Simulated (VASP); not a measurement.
# CdAg (Pm-3m) in VASP: notebook

Runs on CdAg. Level: PBEsol. Tasks: single point.

Program: VASP 6.6.1. These are calculated values, not measurements. Logs are shortened: lines on timing, memory, paths and dates and some standing lists are left out, and cuts for length are marked.

## 1. The cell of the first run

The structure is cubic, space group Pm-3m (No. 221). The conventional cell has a = 3.413 Å, b = 3.413 Å, c = 3.413 Å, α = 90.00°, β = 90.00°, γ = 90.00°. Cd (site symmetry m-3m) is surrounded by 8 Ag at 2.96 Å. Ag (site symmetry m-3m) is surrounded by 8 Cd at 2.96 Å.

## 2. Single point, PBEsol (strain +0.025 along x and y, +0.025 along z, atoms carried along)

INCAR reads:

```
SYSTEM = CdAg
PREC = Accurate
ENCUT = 520
EDIFF = 1E-6
ISMEAR = 0
SIGMA = 0.15
LREAL = .FALSE.
LASPH = .TRUE.
NELM = 100
ALGO = Normal
ISIF = 2
LWAVE = .FALSE.
LCHARG = .FALSE.
GGA = PS
NBANDS = 18
```

KPOINTS reads:

```
Automatic mesh
0
G
  14 14 14
  0 0 0
```

POSCAR reads:

```
CdAg
1.0
    3.4132500000      0.0000000000      0.0000000000
    0.0000000000      3.4132500000      0.0000000000
    0.0000000000      0.0000000000      3.4132500000
Cd Ag
1 1
Direct
    0.5000000000      0.5000000000      0.5000000000
    0.0000000000      0.0000000000      0.0000000000
```

Potentials or basis: VASP PAW PBE potentials, release 64 (Cd, Ag).

The run is started by

```
$ cat potpaw_PBE.64/Cd/POTCAR potpaw_PBE.64/Ag/POTCAR > POTCAR
$ mpirun -np 1 vasp_std > vasp.out
```

OUTCAR:

```text
SYSTEM = CdAg
   PREC = Accurate
   ENCUT = 520
   EDIFF = 1E-6
   ISMEAR = 0
   LREAL = .FALSE.
   LASPH = .TRUE.
   NELM = 100
   ISIF = 2
   GGA = PS

 ion  position               nearest neighbor table
   1  0.500  0.500  0.500-   2 2.96   2 2.96   2 2.96   2 2.96   2 2.96   2 2.96   2 2.96   2 2.96

   2  0.000  0.000  0.000-   1 2.96   1 2.96   1 2.96   1 2.96   1 2.96   1 2.96   1 2.96   1 2.96

  LATTYP: Found a simple cubic cell.
 ALAT       =     3.4132500000

  Lattice vectors:

 A1 = (   3.4132500000,   0.0000000000,   0.0000000000)
 A2 = (   0.0000000000,   3.4132500000,   0.0000000000)
 A3 = (   0.0000000000,   0.0000000000,   3.4132500000)

Analysis of symmetry for initial positions (statically):
=====================================================================
 Subroutine PRICEL returns:
 Original cell was already a primitive cell.

 Routine SETGRP: Setting up the symmetry group for a
 simple cubic supercell.

 Subroutine GETGRP returns: Found 48 space group operations
 (whereof 48 operations were pure point group operations)
 out of a pool of 48 trial point group operations.

The static configuration has the point symmetry O_h .

Analysis of symmetry for dynamics (positions and initial velocities):
=====================================================================
 Subroutine PRICEL returns:
 Original cell was already a primitive cell.

 Routine SETGRP: Setting up the symmetry group for a
 simple cubic supercell.

 Subroutine GETGRP returns: Found 48 space group operations
 (whereof 48 operations were pure point group operations)
 out of a pool of 48 trial point group operations.

The dynamic configuration has the point symmetry O_h .

 Subroutine INISYM returns: Found 48 space group operations
 (whereof 48 operations are pure point group operations),
 and found     1 'primitive' translations

----------------------------------------------------------------------------------------

                                     Primitive cell

  volume of cell :      39.7653

  direct lattice vectors                    reciprocal lattice vectors
     3.413250000  0.000000000  0.000000000     0.292975903  0.000000000  0.000000000
     0.000000000  3.413250000  0.000000000     0.000000000  0.292975903  0.000000000
     0.000000000  0.000000000  3.413250000     0.000000000  0.000000000  0.292975903

  length of vectors
     3.413250000  3.413250000  3.413250000     0.292975903  0.292975903  0.292975903

  position of ions in fractional coordinates (direct lattice)
     0.500000000  0.500000000  0.500000000
     0.000000000  0.000000000  0.000000000

  ion indices of the primitive-cell ions
   primitive index   ion index
                 1           1
                 2           2

----------------------------------------------------------------------------------------

 KPOINTS: Automatic mesh

Automatic generation of k-mesh.
 Grid dimensions read from file:
 generate k-points for:   14   14   14

 Generating k-lattice:

  Cartesian coordinates                     Fractional coordinates (reciprocal lattice)
     0.020926850  0.000000000  0.000000000     0.071428571  0.000000000  0.000000000
     0.000000000  0.020926850  0.000000000     0.000000000  0.071428571  0.000000000
     0.000000000  0.000000000  0.020926850     0.000000000  0.000000000  0.071428571

  Length of vectors
     0.020926850  0.020926850  0.020926850

  Shift w.r.t. Gamma in fractional coordinates (k-lattice)
     0.000000000  0.000000000  0.000000000

 Subroutine IBZKPT returns following result:
 ===========================================

 Found    120 irreducible k-points:

 Following reciprocal coordinates:
            Coordinates               Weight
  0.000000  0.000000  0.000000      1.000000
  0.071429  0.000000  0.000000      6.000000
  0.142857  0.000000  0.000000      6.000000
  0.214286  0.000000  0.000000      6.000000
  0.285714  0.000000  0.000000      6.000000
  0.357143  0.000000  0.000000      6.000000
[... 16 lines left out ...]
  0.285714  0.214286  0.000000     24.000000
  0.357143  0.214286  0.000000     24.000000
 [... further k-points ...]
   k-points           NKPTS =    120   k-points in BZ     NKDIM =    120   number of bands    NBANDS=     18
   number of dos      NEDOS =    301   number of ions     NIONS =      2
   total plane-waves  NPLWV =  21952
   dimension x,y,z NGX =    28 NGY =   28 NGZ =   28
   dimension x,y,z NGXF=    56 NGYF=   56 NGZF=   56
   ions per type =               1   1
   NGX,Y,Z   is equivalent  to a cutoff of  13.64, 13.64, 13.64 a.u.
   NGXF,Y,Z  is equivalent  to a cutoff of  27.28, 27.28, 27.28 a.u.
 SYSTEM =  CdAg
   PREC   = accura    normal or accurate (medium, high low for compatibility)
   ISTART =      0    job   : 0-new  1-cont  2-samecut
   ICHARG =      2    charge: 1-file 2-atom 10-const
   ISPIN  =      1    spin polarized calculation?
   LNONCOLLINEAR =      F non collinear calculations
   LSORBIT =      F    spin-orbit coupling
   LASPH  =      T    aspherical Exc in radial PAW
   ENCUT  =  520.0 eV  38.22 Ry    6.18 a.u.   6.35  6.35  6.35*2*pi/ulx,y,z
   NELM   =    100;   NELMIN=  2; NELMDL= -5     # of ELM steps
   EDIFF  = 0.1E-05   stopping-criterion for ELM
   LREAL  =      F    real-space projection
   EDIFFG = 0.1E-04   stopping-criterion for IOM
   NSW    =      0    number of steps for IOM
   IBRION =     -1    ionic relax: 0-MD 1-quasi-New 2-CG
   NFREE  =      0    steps in history (QN), initial steepest desc. (CG)
   ISIF   =      2    stress and relaxation
   ISYM   =      2    0-nonsym 1-usesym 2-fastsym
   POTIM  = 0.5000    time-step for ionic-motion
   TEBEG  =    0.0;   TEEND  =   0.0 temperature during run
   PSTRESS=    0.0 pullay stress
   NELECT =      23.0000    total number of electrons
   NUPDOWN=      -1.0000    fix difference up-down
   EMIN   =  10.00;   EMAX   =-10.00  energy-range for DOS
   EFERMI =   0.00;   METHOD = LEGACY
   ISMEAR =     0;   SIGMA  =   0.15  broadening in eV -4-tet -1-fermi 0-gaus
   EFERMI_NEDOS =   21; number of points for ismear=-14 and -15
   IALGO  =     38    algorithm
   IMIX   =      4    mixing-type and parameters
     AMIX     =   0.40;   BMIX     =  1.00
     AMIX_MAG =   1.60;   BMIX_MAG =  1.00
  volume/ion in A,a.u.               =      19.88       134.17
  Fermi-wavevector in a.u.,A,eV,Ry     =   1.364005  2.577596 25.313776  1.860510
  Thomas-Fermi vector in A             =   2.490359
   LORBIT       =      0    0 simple, 1 ext, 2 COOP (PROOUT), +10 PAW based schemes
   GGA     = PS    functional components
   LHFCALC =     F    Hartree Fock is set to
   AEXX    =    0.0000 exact exchange contribution
   IVDW    =     0    specifies the selected vdW correction
   LEPSILON=     F    determine dielectric tensor
   LRPA    =     F    only Hartree local field effects (RPA)
 non-spin polarized calculation
 Gauss-broadening in eV      SIGMA  =   0.15
  energy-cutoff  :      520.00
  volume of cell :       39.77
 maximum number of plane-waves:      1108
 NGX is ok and might be reduce to    28
   NGX = 13   NGY = 13   NGZ = 13

 number of electron      23.0000000 magnetization

 Free energy of the ion-electron system (eV)
  ---------------------------------------------------
  ext. energy  EPLUGINS =         0.00000000
  ---------------------------------------------------
  free energy    TOTEN  =        -4.57846117 eV

  energy without entropy =       -4.57226364  energy(sigma->0) =       -4.57536241

 E-fermi :   4.9232     XC(G=0): -11.6076

 val. band max:        4.8850651115   @ k =   0.2857   0.0000   0.0000
 cond. band min:       4.9469349102   @ k =   0.4286   0.2857   0.2857
 fundamental gap:      0.0618697987
 Fermi energy:         4.9232326168

 k-point     1 :       0.0000    0.0000    0.0000
  band No.  band energies     occupation
      1      -4.2078      2.00000
      2      -4.2078      2.00000
      3      -3.6221      2.00000
      4      -3.6221      2.00000
      5      -3.6221      2.00000
      6      -3.3791      2.00000
[... 10 lines left out ...]
     17      15.1921      0.00000
     18      21.4930      0.00000

 k-point     2 :       0.0714    0.0000    0.0000
  band No.  band energies     occupation
      1      -4.1995      2.00000
      2      -4.1849      2.00000
      3      -3.6280      2.00000
      4      -3.6280      2.00000
      5      -3.6174      2.00000
      6      -3.3044      2.00000
[... 10 lines left out ...]
     17      15.6659      0.00000
     18      21.1299      0.00000

 k-point     3 :       0.1429    0.0000    0.0000
  band No.  band energies     occupation
      1      -4.1762      2.00000
      2      -4.1228      2.00000
      3      -3.6446      2.00000
      4      -3.6446      2.00000
      5      -3.6043      2.00000
      6      -3.0796      2.00000
[... 10 lines left out ...]
     17      17.0875      0.00000
     18      20.3478      0.00000

 k-point     4 :       0.2143    0.0000    0.0000
  band No.  band energies     occupation
      1      -4.1419      2.00000
      2      -4.0364      2.00000
      3      -3.6686      2.00000
      4      -3.6686      2.00000
      5      -3.5852      2.00000
      6      -2.7064      2.00000
[... 375 lines left out ...]
      4      -3.7179      2.00000
      5      -3.6168      2.00000
      6      -2.0220      2.00000
[... 10 lines left out ...]
     17      19.0648      0.00000
     18      19.2095      0.00000

 k-point    23 :       0.2857    0.2143    0.0000
  band No.  band energies     occupation
      1      -4.0301      2.00000
      2      -3.8769      2.00000
      3      -3.7888      2.00000
      4      -3.7455      2.00000
      5      -3.6357      2.00000
      6      -1.5566      2.00000
[... 10 lines left out ...]
     17      18.4350      0.00000
     18      19.0037      0.00000

 k-point    24 :       0.3571    0.2143    0.0000
  band No.  band energies     occupation
      1      -4.0065      2.00000
      2      -3.9274      2.00000
      3      -3.7702      2.00000
      4      -3.7024      2.00000
      5      -3.6532      2.00000
      6      -1.0594      2.00000
[... 10 lines left out ...]
     17      17.6866      0.00000
     18      17.7595      0.00000

 [... further k-points ...]
[... 5 lines left out ...]
  --------------------------------------------------------------------------------------
  -------------------------------------------------------------------------------------
  Total       -1.6730671     -1.6730671     -1.6730671      0.0000000      0.0000000      0.0000000
  in kB      -67.4092738    -67.4092738    -67.4092738      0.0000000      0.0000000      0.0000000
  external PRESSURE =     -67.4092738 kB  Pullay stress =       0.0000000 kB

 VOLUME and BASIS-vectors are now :
 -----------------------------------------------------------------------------
  energy-cutoff  :      520.00
  volume of cell :       39.77
      direct lattice vectors                 reciprocal lattice vectors
     3.413250000  0.000000000  0.000000000     0.292975903  0.000000000  0.000000000
     0.000000000  3.413250000  0.000000000     0.000000000  0.292975903  0.000000000
     0.000000000  0.000000000  3.413250000     0.000000000  0.000000000  0.292975903

 POSITION                                       TOTAL-FORCE (eV/Angst)
 -----------------------------------------------------------------------------------
      1.70663      1.70663      1.70663         0.000000      0.000000      0.000000
      0.00000      0.00000      0.00000         0.000000      0.000000      0.000000
 -----------------------------------------------------------------------------------
    total drift:                                0.000000      0.000000      0.000000

  FREE ENERGIE OF THE ION-ELECTRON SYSTEM (eV)
  ---------------------------------------------------
  free  energy   TOTEN  =        -4.5784611750 eV

  energy  without entropy=       -4.5722636367  energy(sigma->0) =       -4.57536241
```

Run time: 48 s. Hardware: 1 thread of Intel Xeon Platinum 8488C (Sapphire Rapids), shared host; peak memory 0.22 GiB.

Results:

* Free energy: -4.5785 eV
* Pressure: -6.7 GPa
* Band gap on the k mesh: none (metal or under the smearing width)

Caveat: the PAW data sets were made with another functional, which shifts forces and pressure a little.

[end of part 1 of 2]
